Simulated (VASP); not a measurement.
# CdAu (Pmma) in VASP: single point with r2SCAN

Aim: the single point of CdAu with r2SCAN.

Program: VASP 6.6.1. These are calculated values, not measurements. Logs are shortened: lines on timing, memory, paths and dates and some standing lists are left out, and cuts for length are marked.

## 1. The cell of the first run

It takes space group Pmma (No. 51, orthorhombic). The conventional cell has a = 4.833 Å, b = 3.200 Å, c = 4.935 Å, α = 90.00°, β = 90.00°, γ = 90.00°. Cd (site symmetry mm2) has 8 Au at 2.94 to 2.96 Å and 6 Cd at 3.05 to 3.91 Å within 4.0 Å. Au (site symmetry mm2) has 8 Cd at 2.94 to 2.96 Å and 6 Au at 3.05 to 3.91 Å within 4.0 Å.

## 2. Single point, r2SCAN

POSCAR reads:

```
CdAu
1.0
    4.8332990900      0.0000000000      0.0000000000
    0.0000000000      3.1995435700      0.0000000000
    0.0000000000      0.0000000000      4.9346416400
Cd Au
2 2
Direct
    0.2500000000      0.0000000000      0.3120000000
    0.7500000000      0.0000000000      0.6880000000
    0.2500000000      0.5000000000      0.8120000000
    0.7500000000      0.5000000000      0.1880000000
```

INCAR.step1 reads:

```
PREC = Accurate ; ENCUT = 520
ISMEAR = -1 ; SIGMA = 0.1
LREAL = False ; LASPH = True
NELM = 60 ; NBANDS = 31
GGA = PE ; ALGO = Normal
EDIFF = 1E-4 ; LWAVE = True
LCHARG = False
```

INCAR.step2 reads:

```
PREC = Accurate ; ENCUT = 520
EDIFF = 1E-7 ; ISMEAR = -1
SIGMA = 0.1 ; LREAL = False
LASPH = True ; NELM = 60
ALGO = Normal ; ISIF = 2
LWAVE = False ; LCHARG = False
METAGGA = R2SCAN ; LMIXTAU = True
NBANDS = 31 ; ISTART = 1
```

KPOINTS reads:

```
regular mesh
0
Gamma
  7 11 7
```

Potentials or basis: VASP PAW PBE potentials, release 64 (Cd, Au).

Started as:

```bash
cat potpaw_PBE.64/Cd/POTCAR potpaw_PBE.64/Au/POTCAR > POTCAR
cp INCAR.step1 INCAR
mpirun -np 1 vasp_std > vasp.out
cp INCAR.step2 INCAR
mpirun -np 1 vasp_std > vasp.out
```

OUTCAR:

```text
PREC = Accurate
   ENCUT = 520
   EDIFF = 1E-7
   ISMEAR = -1
   LREAL = False
   LASPH = True
   NELM = 60
   ISIF = 2
   METAGGA = R2SCAN
   ISTART = 1

 ion  position               nearest neighbor table
   1  0.250  0.000  0.312-   3 2.94   3 2.94   3 2.94   3 2.94   4 2.96   4 2.96   4 2.96   4 2.96
                             2 3.05   2 3.05
   2  0.750  0.000  0.688-   4 2.94   4 2.94   4 2.94   4 2.94   3 2.96   3 2.96   3 2.96   3 2.96
                             1 3.05   1 3.05
   3  0.250  0.500  0.812-   1 2.94   1 2.94   1 2.94   1 2.94   2 2.96   2 2.96   2 2.96   2 2.96
                             4 3.05   4 3.05
   4  0.750  0.500  0.188-   2 2.94   2 2.94   2 2.94   2 2.94   1 2.96   1 2.96   1 2.96   1 2.96
                             3 3.05   3 3.05

  LATTYP: Found a simple orthorhombic cell.
 ALAT       =     3.1995435700
 B/A-ratio  =     1.5106214322
 C/A-ratio  =     1.5422954969

  Lattice vectors:

 A1 = (   0.0000000000,  -3.1995435700,   0.0000000000)
 A2 = (   4.8332990900,   0.0000000000,   0.0000000000)
 A3 = (   0.0000000000,   0.0000000000,   4.9346416400)

Analysis of symmetry for initial positions (statically):
=====================================================================
 Subroutine PRICEL returns:
 Original cell was already a primitive cell.

 Routine SETGRP: Setting up the symmetry group for a
 simple orthorhombic supercell.

 Subroutine GETGRP returns: Found  8 space group operations
 (whereof  4 operations were pure point group operations)
 out of a pool of  8 trial point group operations.

The static configuration has the point symmetry C_2h.
 The point group associated with its full space group is D_2h.

Analysis of symmetry for dynamics (positions and initial velocities):
=====================================================================
 Subroutine PRICEL returns:
 Original cell was already a primitive cell.

 Routine SETGRP: Setting up the symmetry group for a
 simple orthorhombic supercell.

 Subroutine GETGRP returns: Found  8 space group operations
 (whereof  4 operations were pure point group operations)
 out of a pool of  8 trial point group operations.

The dynamic configuration has the point symmetry C_2h.
 The point group associated with its full space group is D_2h.

 Subroutine INISYM returns: Found  8 space group operations
 (whereof  4 operations are pure point group operations),
 and found     1 'primitive' translations

----------------------------------------------------------------------------------------

                                     Primitive cell

  volume of cell :      76.3110

  direct lattice vectors                    reciprocal lattice vectors
     4.833299090  0.000000000  0.000000000     0.206898018  0.000000000  0.000000000
     0.000000000  3.199543570  0.000000000     0.000000000  0.312544580  0.000000000
     0.000000000  0.000000000  4.934641640     0.000000000  0.000000000  0.202648961

  length of vectors
     4.833299090  3.199543570  4.934641640     0.206898018  0.312544580  0.202648961

  position of ions in fractional coordinates (direct lattice)
     0.250000000  0.000000000  0.312000000
     0.750000000  0.000000000  0.688000000
     0.250000000  0.500000000  0.812000000
     0.750000000  0.500000000  0.188000000

  ion indices of the primitive-cell ions
   primitive index   ion index
                 1           1
                 2           2
                 3           3
                 4           4

----------------------------------------------------------------------------------------

 KPOINTS: regular mesh

Automatic generation of k-mesh.
 Grid dimensions read from file:
 generate k-points for:    7   11    7

 Generating k-lattice:

  Cartesian coordinates                     Fractional coordinates (reciprocal lattice)
     0.029556860  0.000000000  0.000000000     0.142857143  0.000000000  0.000000000
     0.000000000  0.028413144  0.000000000     0.000000000  0.090909091  0.000000000
     0.000000000  0.000000000  0.028949852     0.000000000  0.000000000  0.142857143

  Length of vectors
     0.029556860  0.028413144  0.028949852

  Shift w.r.t. Gamma in fractional coordinates (k-lattice)
     0.000000000  0.000000000  0.000000000

 Subroutine IBZKPT returns following result:
 ===========================================

 Found     96 irreducible k-points:

 Following reciprocal coordinates:
            Coordinates               Weight
  0.000000  0.000000  0.000000      1.000000
  0.142857  0.000000  0.000000      2.000000
  0.285714  0.000000  0.000000      2.000000
  0.428571  0.000000  0.000000      2.000000
  0.000000  0.090909  0.000000      2.000000
  0.142857  0.090909  0.000000      4.000000
[... 16 lines left out ...]
  0.285714  0.454545  0.000000      4.000000
  0.428571  0.454545  0.000000      4.000000
 [... further k-points ...]
   k-points           NKPTS =     96   k-points in BZ     NKDIM =     96   number of bands    NBANDS=     31
   number of dos      NEDOS =    301   number of ions     NIONS =      4
   total plane-waves  NPLWV =  34560
   dimension x,y,z NGX =    36 NGY =   24 NGZ =   40
   dimension x,y,z NGXF=    72 NGYF=   48 NGZF=   80
   ions per type =               2   2
   NGX,Y,Z   is equivalent  to a cutoff of  12.38, 12.47, 13.48 a.u.
   NGXF,Y,Z  is equivalent  to a cutoff of  24.77, 24.94, 26.95 a.u.
 SYSTEM =  unknown system
   PREC   = accura    normal or accurate (medium, high low for compatibility)
   ISTART =      1    job   : 0-new  1-cont  2-samecut
   ICHARG =      0    charge: 1-file 2-atom 10-const
   ISPIN  =      1    spin polarized calculation?
   LNONCOLLINEAR =      F non collinear calculations
   LSORBIT =      F    spin-orbit coupling
   LASPH  =      T    aspherical Exc in radial PAW
   ENCUT  =  520.0 eV  38.22 Ry    6.18 a.u.   8.99  5.95  9.18*2*pi/ulx,y,z
   NELM   =     60;   NELMIN=  2; NELMDL=  0     # of ELM steps
   EDIFF  = 0.1E-06   stopping-criterion for ELM
   LREAL  =      F    real-space projection
   EDIFFG = 0.1E-05   stopping-criterion for IOM
   NSW    =      0    number of steps for IOM
   IBRION =     -1    ionic relax: 0-MD 1-quasi-New 2-CG
   NFREE  =      0    steps in history (QN), initial steepest desc. (CG)
   ISIF   =      2    stress and relaxation
   ISYM   =      2    0-nonsym 1-usesym 2-fastsym
   POTIM  = 0.5000    time-step for ionic-motion
   TEBEG  =    0.0;   TEEND  =   0.0 temperature during run
   PSTRESS=    0.0 pullay stress
   NELECT =      46.0000    total number of electrons
   NUPDOWN=      -1.0000    fix difference up-down
   EMIN   =  10.00;   EMAX   =-10.00  energy-range for DOS
   EFERMI =   0.00;   METHOD = LEGACY
   ISMEAR =    -1;   SIGMA  =   0.10  broadening in eV -4-tet -1-fermi 0-gaus
   EFERMI_NEDOS =   21; number of points for ismear=-14 and -15
   IALGO  =     38    algorithm
   IMIX   =      4    mixing-type and parameters
     AMIX     =   0.40;   BMIX     =  1.00
     AMIX_MAG =   1.60;   BMIX_MAG =  1.00
  volume/ion in A,a.u.               =      19.08       128.74
  Fermi-wavevector in a.u.,A,eV,Ry     =   1.382924  2.613348 26.020856  1.912479
  Thomas-Fermi vector in A             =   2.507570
   LORBIT       =      0    0 simple, 1 ext, 2 COOP (PROOUT), +10 PAW based schemes
   METAGGA = R2SCAN    functional components
   LHFCALC =     F    Hartree Fock is set to
   AEXX    =    0.0000 exact exchange contribution
   IVDW    =     0    specifies the selected vdW correction
   LEPSILON=     F    determine dielectric tensor
   LRPA    =     F    only Hartree local field effects (RPA)
 non-spin polarized calculation
  energy-cutoff  :      520.00
  volume of cell :       76.31
 maximum number of plane-waves:      2074
 NGX is ok and might be reduce to    36
   NGX = 17   NGY = 11   NGZ = 19

 number of electron      46.0000001 magnetization

 Free energy of the ion-electron system (eV)
  ---------------------------------------------------
  ext. energy  EPLUGINS =         0.00000000
  ---------------------------------------------------
  free energy    TOTEN  =      -142.19776370 eV

  energy without entropy =     -142.15622522  energy(sigma->0) =     -142.17699446

 E-fermi :   5.7965     XC(G=0): -12.7009

 val. band max:        5.7780796870   @ k =   0.1429   0.1818   0.0000
 cond. band min:       5.8264308705   @ k =   0.2857   0.3636   0.1429
 fundamental gap:      0.0483511835
 Fermi energy:         5.7965300887

 k-point     1 :       0.0000    0.0000    0.0000
  band No.  band energies     occupation
      1      -4.1257      2.00000
      2      -4.0846      2.00000
      3      -3.9780      2.00000
      4      -3.8544      2.00000
      5      -3.8046      2.00000
      6      -3.5049      2.00000
[... 23 lines left out ...]
     30      16.2356      0.00000
     31      18.4513      0.00000

 k-point     2 :       0.1429    0.0000    0.0000
  band No.  band energies     occupation
      1      -4.1404      2.00000
      2      -4.0602      2.00000
      3      -3.8931      2.00000
      4      -3.8067      2.00000
      5      -3.6974      2.00000
      6      -3.4828      2.00000
[... 23 lines left out ...]
     30      16.8401      0.00000
     31      18.4812      0.00000

 k-point     3 :       0.2857    0.0000    0.0000
  band No.  band energies     occupation
      1      -4.1035      2.00000
      2      -3.9999      2.00000
      3      -3.8206      2.00000
      4      -3.7268      2.00000
      5      -3.5813      2.00000
      6      -3.4827      2.00000
[... 23 lines left out ...]
     30      17.4763      0.00000
     31      18.1975      0.00000

 k-point     4 :       0.4286    0.0000    0.0000
  band No.  band energies     occupation
      1      -3.9821      2.00000
      2      -3.9295      2.00000
      3      -3.8542      2.00000
      4      -3.7764      2.00000
      5      -3.5420      2.00000
      6      -3.4706      2.00000
[... 23 lines left out ...]
     30      16.5506      0.00000
     31      18.6348      0.00000

 k-point     5 :       0.0000    0.0909    0.0000
  band No.  band energies     occupation
      1      -4.0941      2.00000
      2      -4.0342      2.00000
      3      -3.9682      2.00000
      4      -3.7349      2.00000
      5      -3.7058      2.00000
      6      -3.5325      2.00000
[... 23 lines left out ...]
     30      16.2160      0.00000
     31      17.6361      0.00000
[... 542 lines left out ...]
     30      11.5986      0.00000
     31      15.7691      0.00000

 k-point    22 :       0.1429    0.4545    0.0000
  band No.  band energies     occupation
      1      -3.9163      2.00000
      2      -3.8112      2.00000
      3      -3.8063      2.00000
      4      -3.7122      2.00000
      5      -3.5461      2.00000
      6      -3.5367      2.00000
[... 23 lines left out ...]
     30      13.0388      0.00000
     31      14.0272      0.00000

 k-point    23 :       0.2857    0.4545    0.0000
  band No.  band energies     occupation
      1      -3.9560      2.00000
      2      -3.8016      2.00000
      3      -3.7859      2.00000
      4      -3.6506      2.00000
      5      -3.5836      2.00000
      6      -3.5753      2.00000
[... 23 lines left out ...]
     30      13.2549      0.00000
     31      13.9968      0.00000

 k-point    24 :       0.4286    0.4545    0.0000
  band No.  band energies     occupation
      1      -3.9546      2.00000
      2      -3.8902      2.00000
      3      -3.7315      2.00000
      4      -3.6606      2.00000
      5      -3.6216      2.00000
      6      -3.5630      2.00000
[... 23 lines left out ...]
     30      12.3097      0.00000
     31      13.0896      0.00000

 [... further k-points ...]

------------------------ aborting loop because EDIFF is reached ----------------------------------------

  FORCE on cell =-STRESS in cart. coord.  units (eV):
  Direction    XX          YY          ZZ          XY          YZ          ZX
  --------------------------------------------------------------------------------------
  -------------------------------------------------------------------------------------
  Total       -0.6025009     -0.6155112     -0.1071152      0.0000000      0.0000000     -0.0000000
  in kB      -12.6497221    -12.9228783     -2.2489229      0.0000000      0.0000000     -0.0000000
  external PRESSURE =      -9.2738411 kB  Pullay stress =       0.0000000 kB

 VOLUME and BASIS-vectors are now :
 -----------------------------------------------------------------------------
  energy-cutoff  :      520.00
  volume of cell :       76.31
      direct lattice vectors                 reciprocal lattice vectors
     4.833299090  0.000000000  0.000000000     0.206898018  0.000000000  0.000000000
     0.000000000  3.199543570  0.000000000     0.000000000  0.312544580  0.000000000
     0.000000000  0.000000000  4.934641640     0.000000000  0.000000000  0.202648961

 POSITION                                       TOTAL-FORCE (eV/Angst)
 -----------------------------------------------------------------------------------
      1.20832      0.00000      1.53961         0.000000      0.000000     -0.222326
      3.62497      0.00000      3.39503         0.000000      0.000000      0.222326
      1.20832      1.59977      4.00693        -0.000000     -0.000000      0.072300
      3.62497      1.59977      0.92771         0.000000      0.000000     -0.072300
 -----------------------------------------------------------------------------------
    total drift:                                0.000000      0.000000     -0.000000

  FREE ENERGIE OF THE ION-ELECTRON SYSTEM (eV)
  ---------------------------------------------------
  free  energy   TOTEN  =      -142.1977637006 eV

  energy  without entropy=     -142.1562252160  energy(sigma->0) =     -142.17699446
```

It took 13 min on 1 thread of Intel Xeon 8481C, shared host; peak memory 0.33 GiB.

What came out:

| Item | Value |
| --- | --- |
| Free energy | -142.1978 eV |
| Pressure | -0.9 GPa |
| Largest force | 0.222 eV/Å |
| Band gap on the k mesh | zero (bands 23 and 24 overlap by 4.76 eV) |

Forces in eV/Å, atoms in the order of the input:
```
Cd   0.000  0.000 -0.222
Cd   0.000  0.000  0.222
Au   0.000  0.000  0.072
Au   0.000  0.000 -0.072
```

Levels at points of the mesh, in eV from the Fermi level:
| k point | band 21 | band 22 | band 23 | band 24 | band 25 | band 26 |
| --- | --- | --- | --- | --- | --- | --- |
| (0.00, 0.00, 0.00) | -3.63 | -1.61 | -1.28 | -0.38 | 1.80 | 5.03 |

Caveat: the PAW data sets were made with another functional, which shifts forces and pressure a little; spin-orbit coupling is left out, which moves the levels of the heavy elements.

The gap in the log of VASP goes by the Fermi energy; the results here count the filled bands.